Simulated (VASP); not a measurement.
# Gap, carriers and strain in TiS2

The runs below take TiS2 at its given cell and follow the band edges through several levels. The start is a cell from a database of measured crystal structures.

Program: VASP 6.6.1. Level of theory: PBE, no spin polarisation; plane waves and PAW (Ti_sv, S), in the first sound run; inputs show where later runs differ. Results are calculated unless marked as measured.

Most raw output is cut from this account.

The database entry behind the starting cell is an old determination (1949), so it need not match the best structure at ambient conditions.

## Step 1: The starting structure

It takes space group P-3m1 (No. 164, trigonal). Conventional cell: a = 3.412 Å, b = 3.412 Å, c = 5.695 Å, α = 90.00°, β = 90.00°, γ = 120.00°. Nearest to Ti lie 6 S at 2.43 Å. Nearest to S lie 3 Ti at 2.43 Å. Farther neighbours and most contacts between anions are not listed.

Coordinates:

```
Ti S
1.0
     3.41200    0.00000    0.00000
    -1.70600    2.95488    0.00000
     0.00000    0.00000    5.69500
Ti S
1 2
Direct
  0.00000 0.00000 0.00000
  0.33333 0.66667 0.25000
  0.66667 0.33333 0.75000
```

## Step 2: Relaxation of the atoms

The cell is kept as given; the atoms are relaxed first, so that no residual force shifts the band edges.

Input file INCAR:

```
SYSTEM = TiS2
PREC = Accurate
ENCUT = 400
EDIFF = 1E-06
NELM = 100
ISMEAR = 0
SIGMA = 0.02
LREAL = .FALSE.
ALGO = Normal
GGA = PE
NBANDS = 18
LASPH = .TRUE.
LORBIT = 11
LWAVE = .FALSE.
LCHARG = .FALSE.
KPAR = 4
IBRION = 2
NSW = 40
ISIF = 2
EDIFFG = -0.005
```

Input file POSCAR:

```
TiS2
1.0
    3.4120001400      0.0000000000      0.0000000000
   -1.7060000700      2.9548787990      0.0000000000
    0.0000000000      0.0000000000      5.6950000000
Ti S
1 2
Direct
    0.0000000000      0.0000000000      0.0000000000
    0.3333333330      0.6666666670      0.2500000000
    0.6666666670      0.3333333330      0.7500000000
```

Input file KPOINTS:

```
Automatic mesh
0
Gamma
10 10 6
0 0 0
```

The projector-augmented-wave data sets are Ti_sv and S (PBE family, release 64).

Launch:

```sh
mpirun -np 4 vasp_std
```

It took 14 s on 4 MPI ranks of Intel Xeon Platinum 8559C (Emerald Rapids), shared host; peak memory 0.69 GiB; 50 s of CPU time.

This run has no spin polarisation, although Ti can carry a moment. The run keeps the 12 symmetry operations of its start, so it cannot find a distortion of lower symmetry.

The steps of the relaxation:

```
step  energy less that of the first step (eV)  largest force (eV/Å)
   1                                   0.0000                0.1278
   2                                  -0.0011                0.0507
   3                                  -0.0013                0.0003
```

The atoms that moved most (Å):

```
atom     dx     dy      dz  length
  S3  0.000  0.000   0.010   0.010
  S2  0.000  0.000  -0.010   0.010
```

Final coordinates:

```
Ti S
1.0
     3.41200    0.00000    0.00000
    -1.70600    2.95488    0.00000
     0.00000    0.00000    5.69500
Ti S
1 2
Cartesian
  0.0000 0.0000 0.0000
  0.0000 1.9699 1.4135
  1.7060 0.9850 4.2815
```

This step gave:

- electronic steps: 27
- electrons: 24
- bands: 18
- irreducible k points: 72
- symmetry operations: 12
- free energy (TOTEN): -19.92 eV
- energy at zero smearing: -19.92 eV
- Fermi energy: 5.449 eV
- pressure: 0.8668 GPa
- metallic: yes

The relaxation ends 0.4 meV an atom lower, with a largest force of 3.1e-4 eV/Å.

## Step 3: Bands on a dense mesh

A dense even mesh and a path are solved together, since either alone can miss a band edge.

Edit INCAR of step 2 so:

```diff
@@ -10,3 +10,3 @@
 GGA = PE
-NBANDS = 18
+NBANDS = 25
 LASPH = .TRUE.
@@ -16,5 +16,2 @@
 KPAR = 4
-IBRION = 2
-NSW = 40
 ISIF = 2
-EDIFFG = -0.005
```

Input file POSCAR:

```
TiS2
1.0
    3.4120001400      0.0000000000      0.0000000000
   -1.7060000700      2.9548787990      0.0000000000
    0.0000000000      0.0000000000      5.6950000000
Ti S
1 2
Direct
    0.0000000000      0.0000000000      0.0000000000
    0.3333333330      0.6666666670      0.2482062138
    0.6666666670      0.3333333330      0.7517937862
```

Input file KPOINTS:

```
Automatic mesh
0
Gamma
14 14 8
0 0 0
```

Input file KPOINTS_OPT:

```
Line mode
24
Line-mode
Reciprocal
  0.00000000   0.00000000   0.00000000 GAMMA
  0.50000000   0.00000000   0.00000000 M

  0.50000000   0.00000000   0.00000000 M
  0.33333333   0.33333333   0.00000000 K

  0.33333333   0.33333333   0.00000000 K
  0.00000000   0.00000000   0.00000000 GAMMA

  0.00000000   0.00000000   0.00000000 GAMMA
  0.00000000   0.00000000   0.50000000 A

  0.00000000   0.00000000   0.50000000 A
  0.50000000   0.00000000   0.50000000 L

  0.50000000   0.00000000   0.50000000 L
  0.33333333   0.33333333   0.50000000 H

  0.33333333   0.33333333   0.50000000 H
  0.00000000   0.00000000   0.50000000 A

  0.50000000   0.00000000   0.50000000 L
  0.50000000   0.00000000   0.00000000 M

  0.33333333   0.33333333   0.00000000 K
  0.33333333   0.33333333   0.50000000 H
```

Launch:

```sh
mpirun -np 4 vasp_std
```

Wall time 31 s (4 MPI ranks); peak memory 1.3 GiB; 2 min of CPU time.

This step gave:

* electronic steps: 15
* bands: 25
* irreducible k points: 168
* free energy (TOTEN): -19.93 eV
* Fermi energy: 5.429 eV
* pressure: 0.8658 GPa

Electronic bands along the path, in eV, zero at the Fermi level; # counts the bands kept:

```
          point     #3     #4     #5     #6     #7    #8    #9   #10
              Γ  -2.81  -0.03   0.06   0.06   0.47  0.47  0.92  3.47
0.52 of the way  -3.04  -2.63  -1.29  -0.87   0.43  1.45  1.64  3.40
              M  -2.91  -2.66  -2.63  -1.60   0.22  1.50  1.90  3.70
0.52 of the way  -3.02  -2.87  -2.62  -2.26   0.92  1.57  1.82  3.12
              K  -4.11  -2.64  -2.64  -2.34   1.12  1.77  1.77  2.97
0.48 of the way  -3.42  -2.67  -2.10  -0.99   0.72  1.55  1.75  2.81
              Γ  -2.81  -0.03   0.06   0.06   0.47  0.47  0.92  3.47
0.52 of the way  -2.79  -1.24  -0.03  -0.03   0.47  0.47  1.35  3.63
              A  -2.77  -2.40  -0.11  -0.11   0.46  0.46  1.50  3.76
0.48 of the way  -2.66  -2.58  -1.32  -1.19   0.46  1.49  1.96  2.87
              L  -2.83  -2.81  -1.28  -1.27  -0.04  1.50  1.87  3.37
0.52 of the way  -2.97  -2.95  -2.20  -1.69   0.63  1.57  1.69  3.16
              H  -3.83  -3.01  -2.21  -2.21   1.14  1.47  1.47  3.63
0.52 of the way  -2.79  -2.34  -1.99  -1.28   0.88  1.22  2.00  3.02
              A  -2.77  -2.40  -0.11  -0.11   0.46  0.46  1.50  3.76
      jump to L  -2.83  -2.81  -1.28  -1.27  -0.04  1.50  1.87  3.37
0.48 of the way  -2.89  -2.76  -1.84  -1.42   0.12  1.50  1.89  3.58
              M  -2.91  -2.66  -2.63  -1.60   0.22  1.50  1.90  3.70
      jump to K  -4.11  -2.64  -2.64  -2.34   1.12  1.77  1.77  2.97
0.52 of the way  -4.09  -2.65  -2.40  -2.40   1.14  1.59  1.59  3.32
              H  -3.83  -3.01  -2.21  -2.21   1.14  1.47  1.47  3.63
```

Of the projections kept (Ti, S), the largest for each band there; the rest of the weight can lie on other orbitals:

| point | #3 | #4 | #5 | #6 | #7 | #8 | #9 | #10 |
| --- | --- | --- | --- | --- | --- | --- | --- | --- |
| Γ | Ti 0.54 | S 0.98 | S 0.97 | S 0.97 | Ti 0.99 | Ti 0.99 | Ti 0.93 | Ti 0.61 |
| M | S 0.57 | Ti 0.50 | S 0.92 | S 0.92 | Ti 0.83 | Ti 1.00 | Ti 0.96 | Ti 0.84 |
| K | S 0.66 | S 0.71 | S 0.71 | S 0.88 | Ti 0.97 | Ti 0.86 | Ti 0.86 | Ti 0.87 |
| Γ | Ti 0.54 | S 0.98 | S 0.97 | S 0.97 | Ti 0.99 | Ti 0.99 | Ti 0.93 | Ti 0.61 |
| A | Ti 0.55 | S 0.97 | S 0.97 | S 0.97 | Ti 0.99 | Ti 0.99 | Ti 0.81 | Ti 0.59 |
| L | S 0.53 | S 0.60 | S 0.91 | S 0.92 | Ti 0.91 | Ti 1.00 | Ti 0.96 | Ti 0.72 |

Of the bands kept, 3 cross the Fermi level on this path.

## Step 4: Bands with spin-orbit coupling

This step: PBE, spin-orbit coupling, no spin polarisation; plane waves and PAW (Ti_sv, S) (VASP 6.6.1).

Spin-orbit coupling can split and shift the band edges, more so for heavy elements, so the bands are solved again with spinors.

Edit INCAR of step 3 so:

```diff
@@ -10,4 +10,9 @@
 GGA = PE
-NBANDS = 25
+LNONCOLLINEAR = .TRUE.
+MAGMOM = 0 0 0 0 0 0 0 0 0
+NBANDS = 36
+GGA_COMPAT = .FALSE.
 LASPH = .TRUE.
+LSORBIT = .TRUE.
+LMAXMIX = 4
 LORBIT = 11
```

POSCAR is that of step 3.

Input file KPOINTS:

```
Automatic mesh
0
Gamma
10 10 6
0 0 0
```

Edit KPOINTS_OPT of step 3 so:

```diff
@@ -1,3 +1,3 @@
 Line mode
-24
+16
 Line-mode
```

Launch:

```sh
mpirun -np 4 vasp_ncl
```

Run time: 61 s. Hardware: 4 MPI ranks; peak memory 1.7 GiB.

This step gave:

* electronic steps: 17
* bands: 36
* irreducible k points: 72
* Fermi energy: 5.455 eV
* pressure: 0.8452 GPa

The spin moment in the PAW sphere vanishes on all atoms.

On-site spin-orbit energy by atom:

| atom | on-site spin-orbit energy (eV) |
| --- | --- |
| Ti1 | -0.0108 |
| S2 | -0.0022 |
| S3 | -0.0022 |

The electronic bands at the labelled points (eV, zero at the Fermi level; # counts the bands kept):

```csv
point,#7,#8,#9,#10,#11,#12,#13,#14
Γ,-0.09,-0.09,0.03,0.03,0.07,0.07,0.45,0.45
0.53 of the way,-2.65,-2.65,-1.34,-1.34,-0.95,-0.95,0.40,0.40
M,-2.68,-2.68,-2.66,-2.66,-1.62,-1.62,0.19,0.19
0.53 of the way,-2.89,-2.89,-2.66,-2.66,-2.29,-2.29,0.91,0.91
K,-2.67,-2.67,-2.67,-2.67,-2.36,-2.36,1.10,1.10
0.47 of the way,-2.72,-2.72,-2.16,-2.16,-1.06,-1.06,0.70,0.70
Γ,-0.09,-0.09,0.03,0.03,0.07,0.07,0.45,0.45
0.53 of the way,-1.31,-1.31,-0.10,-0.10,-0.02,-0.02,0.44,0.44
A,-2.43,-2.43,-0.17,-0.17,-0.10,-0.10,0.43,0.43
0.47 of the way,-2.57,-2.57,-1.36,-1.36,-1.20,-1.20,0.45,0.45
L,-2.82,-2.82,-1.34,-1.34,-1.27,-1.27,-0.07,-0.07
0.47 of the way,-2.92,-2.92,-2.15,-2.15,-1.64,-1.64,0.52,0.52
H,-3.03,-3.03,-2.24,-2.24,-2.23,-2.23,1.12,1.12
0.47 of the way,-2.46,-2.46,-2.23,-2.23,-1.37,-1.37,0.88,0.88
A,-2.43,-2.43,-0.17,-0.17,-0.10,-0.10,0.43,0.43
jump to L,-2.82,-2.82,-1.34,-1.34,-1.27,-1.27,-0.07,-0.07
0.47 of the way,-2.79,-2.79,-1.85,-1.85,-1.44,-1.44,0.09,0.09
M,-2.68,-2.68,-2.66,-2.66,-1.62,-1.62,0.19,0.19
jump to K,-2.67,-2.67,-2.67,-2.67,-2.36,-2.36,1.10,1.10
0.53 of the way,-2.69,-2.69,-2.42,-2.42,-2.41,-2.41,1.11,1.11
H,-3.03,-3.03,-2.24,-2.24,-2.23,-2.23,1.12,1.12
```

Of the projections kept (Ti, S), the largest for each band there; the rest of the weight can lie on other orbitals:

```csv
point,#7,#8,#9,#10,#11,#12,#13,#14
Γ,S 0.98,S 0.98,S 0.97,S 0.97,S 0.97,S 0.97,Ti 1.00,Ti 1.00
M,Ti 0.50,Ti 0.50,S 0.92,S 0.92,S 0.92,S 0.92,Ti 0.83,Ti 0.83
K,S 0.72,S 0.72,S 0.71,S 0.71,S 0.88,S 0.88,Ti 0.97,Ti 0.97
Γ,S 0.98,S 0.98,S 0.97,S 0.97,S 0.97,S 0.97,Ti 1.00,Ti 1.00
A,S 0.97,S 0.97,S 0.97,S 0.97,S 0.97,S 0.97,Ti 0.99,Ti 0.99
L,S 0.58,S 0.58,S 0.92,S 0.92,S 0.92,S 0.92,Ti 0.91,Ti 0.91
```

## Step 5: Orbitals for bands with HSE06

This step: PBE, no spin polarisation; plane waves and PAW (Ti_sv, S) (VASP 6.6.1).

The hybrid starts from PBE orbitals, which saves many expensive cycles.

Input file INCAR:

```
SYSTEM = TiS2
PREC = Accurate
ENCUT = 400
EDIFF = 1E-05
NELM = 100
ISMEAR = 0
SIGMA = 0.02
LREAL = .FALSE.
ALGO = Normal
GGA = PE
NBANDS = 18
LASPH = .TRUE.
LORBIT = 11
LWAVE = .TRUE.
LCHARG = .FALSE.
KPAR = 4
```

POSCAR is that of step 4.

Input file KPOINTS:

```
Automatic mesh
0
Gamma
6 6 4
0 0 0
```

Launch:

```sh
mpirun -np 4 vasp_std
```

Elapsed: 4.4 s, on 4 MPI ranks; peak memory 0.6 GiB.

The k-mesh is coarse for a metal.

Numbers from this step:

```
electronic steps        : 15
bands                   : 18
irreducible k points    : 24
free energy (TOTEN)     : -19.90 eV
energy at zero smearing : -19.90 eV
Fermi energy            : 5.413 eV
pressure                : 1.006 GPa
```

The run ends at a pressure of 1.01 GPa, with forces up to 0.015 eV/Å.

## Step 6: Bands with HSE06

This step: HSE06, no spin polarisation; plane waves and PAW (Ti_sv, S) (VASP 6.6.1).

A quarter of screened exact exchange corrects much of the semilocal gap error; its cost forces a coarser mesh.

Input file INCAR:

```
SYSTEM = TiS2
PREC = Accurate
ENCUT = 400
EDIFF = 1E-06
NELM = 100
ISMEAR = 0
SIGMA = 0.02
LREAL = .FALSE.
ALGO = Normal
LHFCALC = .TRUE.
AEXX = 0.25
GGA = PE
HFSCREEN = 0.2
LASPH = .TRUE.
NBANDS = 18
PRECFOCK = Fast
LORBIT = 11
LWAVE = .FALSE.
LCHARG = .FALSE.
KPAR = 4
ISIF = 2
```

POSCAR is that of step 5.

KPOINTS is that of step 5.

Edit KPOINTS_OPT of step 4 so:

```diff
@@ -1,3 +1,3 @@
 Line mode
-16
+8
 Line-mode
```

The WAVECAR or CHGCAR of an earlier step is read.

Launch:

```sh
mpirun -np 4 vasp_std
```

It took 13 min on 4 MPI ranks; peak memory 1.2 GiB; 50 min of CPU time.

The PAW data sets were made with PBE, which is usual practice but a small mismatch for other functionals.

This step gave:

* electronic steps: 12
* free energy (TOTEN): -24.26 eV
* Fermi energy: 5.419 eV
* pressure: -0.9326 GPa
* metallic: no
* least gap on mesh and path: 0.5911 eV
* least direct gap on mesh and path: 1.159 eV
* valence top at k: 0, 0, 0
* conduction bottom at k: 0.5, 0, 0.5
* least direct gap at k: 0, 0, 0

Electronic bands along the path, in eV, zero at the valence-band top; v1 is the highest filled band, c1 the lowest empty one:

```csv
point,v4,v3,v2,v1,c1,c2,c3,c4
Γ,-3.36,-0.13,0.00,0.00,1.16,1.16,1.76,4.23
0.57 of the way,-3.83,-3.16,-1.60,-1.28,1.06,2.36,2.66,4.20
M,-3.35,-3.20,-3.06,-1.92,0.84,2.42,2.92,4.47
0.57 of the way,-3.60,-3.38,-3.10,-2.68,1.77,2.47,2.78,3.81
K,-4.73,-3.10,-3.10,-2.80,2.02,2.70,2.70,3.65
0.43 of the way,-4.28,-3.26,-2.68,-1.41,1.56,2.44,2.75,3.40
Γ,-3.36,-0.13,0.00,0.00,1.16,1.16,1.76,4.23
0.57 of the way,-3.33,-1.61,-0.11,-0.11,1.15,1.15,2.23,4.43
A,-3.32,-2.74,-0.18,-0.18,1.14,1.14,2.38,4.55
0.43 of the way,-3.21,-2.72,-1.60,-1.27,1.20,2.26,2.88,3.51
L,-3.38,-3.30,-1.58,-1.56,0.59,2.41,2.88,4.16
0.57 of the way,-3.55,-3.50,-2.69,-2.11,1.48,2.51,2.63,3.86
H,-4.47,-3.51,-2.65,-2.65,2.05,2.39,2.39,4.36
0.57 of the way,-3.32,-2.60,-2.02,-1.54,1.67,1.98,2.98,3.58
A,-3.32,-2.74,-0.18,-0.18,1.14,1.14,2.38,4.55
jump to L,-3.38,-3.30,-1.58,-1.56,0.59,2.41,2.88,4.16
0.43 of the way,-3.37,-3.32,-2.05,-1.71,0.72,2.41,2.89,4.34
M,-3.35,-3.20,-3.06,-1.92,0.84,2.42,2.92,4.47
jump to K,-4.73,-3.10,-3.10,-2.80,2.02,2.70,2.70,3.65
0.57 of the way,-4.70,-3.19,-2.81,-2.81,2.04,2.49,2.49,4.08
H,-4.47,-3.51,-2.65,-2.65,2.05,2.39,2.39,4.36
```

Of the projections kept (Ti, S), the largest for each band there; the rest of the weight can lie on other orbitals:

```
point       v4       v3      v2      v1       c1       c2       c3       c4
    Γ  Ti 0.53   S 0.98  S 0.96  S 0.96  Ti 1.00  Ti 1.00  Ti 0.93  Ti 0.61
    M   S 0.60  Ti 0.50  S 0.92  S 0.91  Ti 0.86  Ti 1.00  Ti 0.96  Ti 0.84
    K   S 0.66   S 0.72  S 0.72  S 0.87  Ti 0.98  Ti 0.88  Ti 0.88  Ti 0.86
    Γ  Ti 0.53   S 0.98  S 0.96  S 0.96  Ti 1.00  Ti 1.00  Ti 0.93  Ti 0.61
    A  Ti 0.55   S 0.97  S 0.97  S 0.97  Ti 1.00  Ti 1.00  Ti 0.83  Ti 0.60
    L   S 0.53   S 0.61  S 0.90  S 0.92  Ti 0.92  Ti 1.00  Ti 0.97  Ti 0.73
```

Force by atom:

| atom | x (eV/Å) | y (eV/Å) | z (eV/Å) | size |
| --- | --- | --- | --- | --- |
| Ti1 | 0.000 | 0.000 | 0.000 | 0.000 |
| S2 | 0.000 | 0.000 | -0.374 | 0.374 |
| S3 | 0.000 | 0.000 | 0.374 | 0.374 |

At this level the gap is 0.59 eV. Forces of up to 0.37 eV/Å remain, so this geometry is not at rest at this level.

## Step 7: Summary of results

```
gap, PBE                               : none
gap with spin-orbit coupling           : none
gap, HSE06 without spin-orbit coupling : 0.591 eV
```

At this level the bands overlap or touch. HSE06, on a coarser mesh, gives 0.59 eV, a gap that the semilocal functional misses. Masses were not obtained, since there is no gap at this level. The strain response was not obtained, since there is no gap at this level.

[Lines on the potential files, build, host, timing and source positions are cut from VASP's logs without a mark.]

[Logs are printed without paths, hosts, clocks, repeated set-up lines and the standing remarks that a program may print on its own settings, such as how far it seeks lower states.]

[Hosts, paths, dates, database ids (printed as entryN), source tags and the programs' standing remarks are cut or masked in the printed files.]

[In band tables of VASP the shares of atoms and orbitals are scaled to a sum of 1 inside the atoms' spheres.]
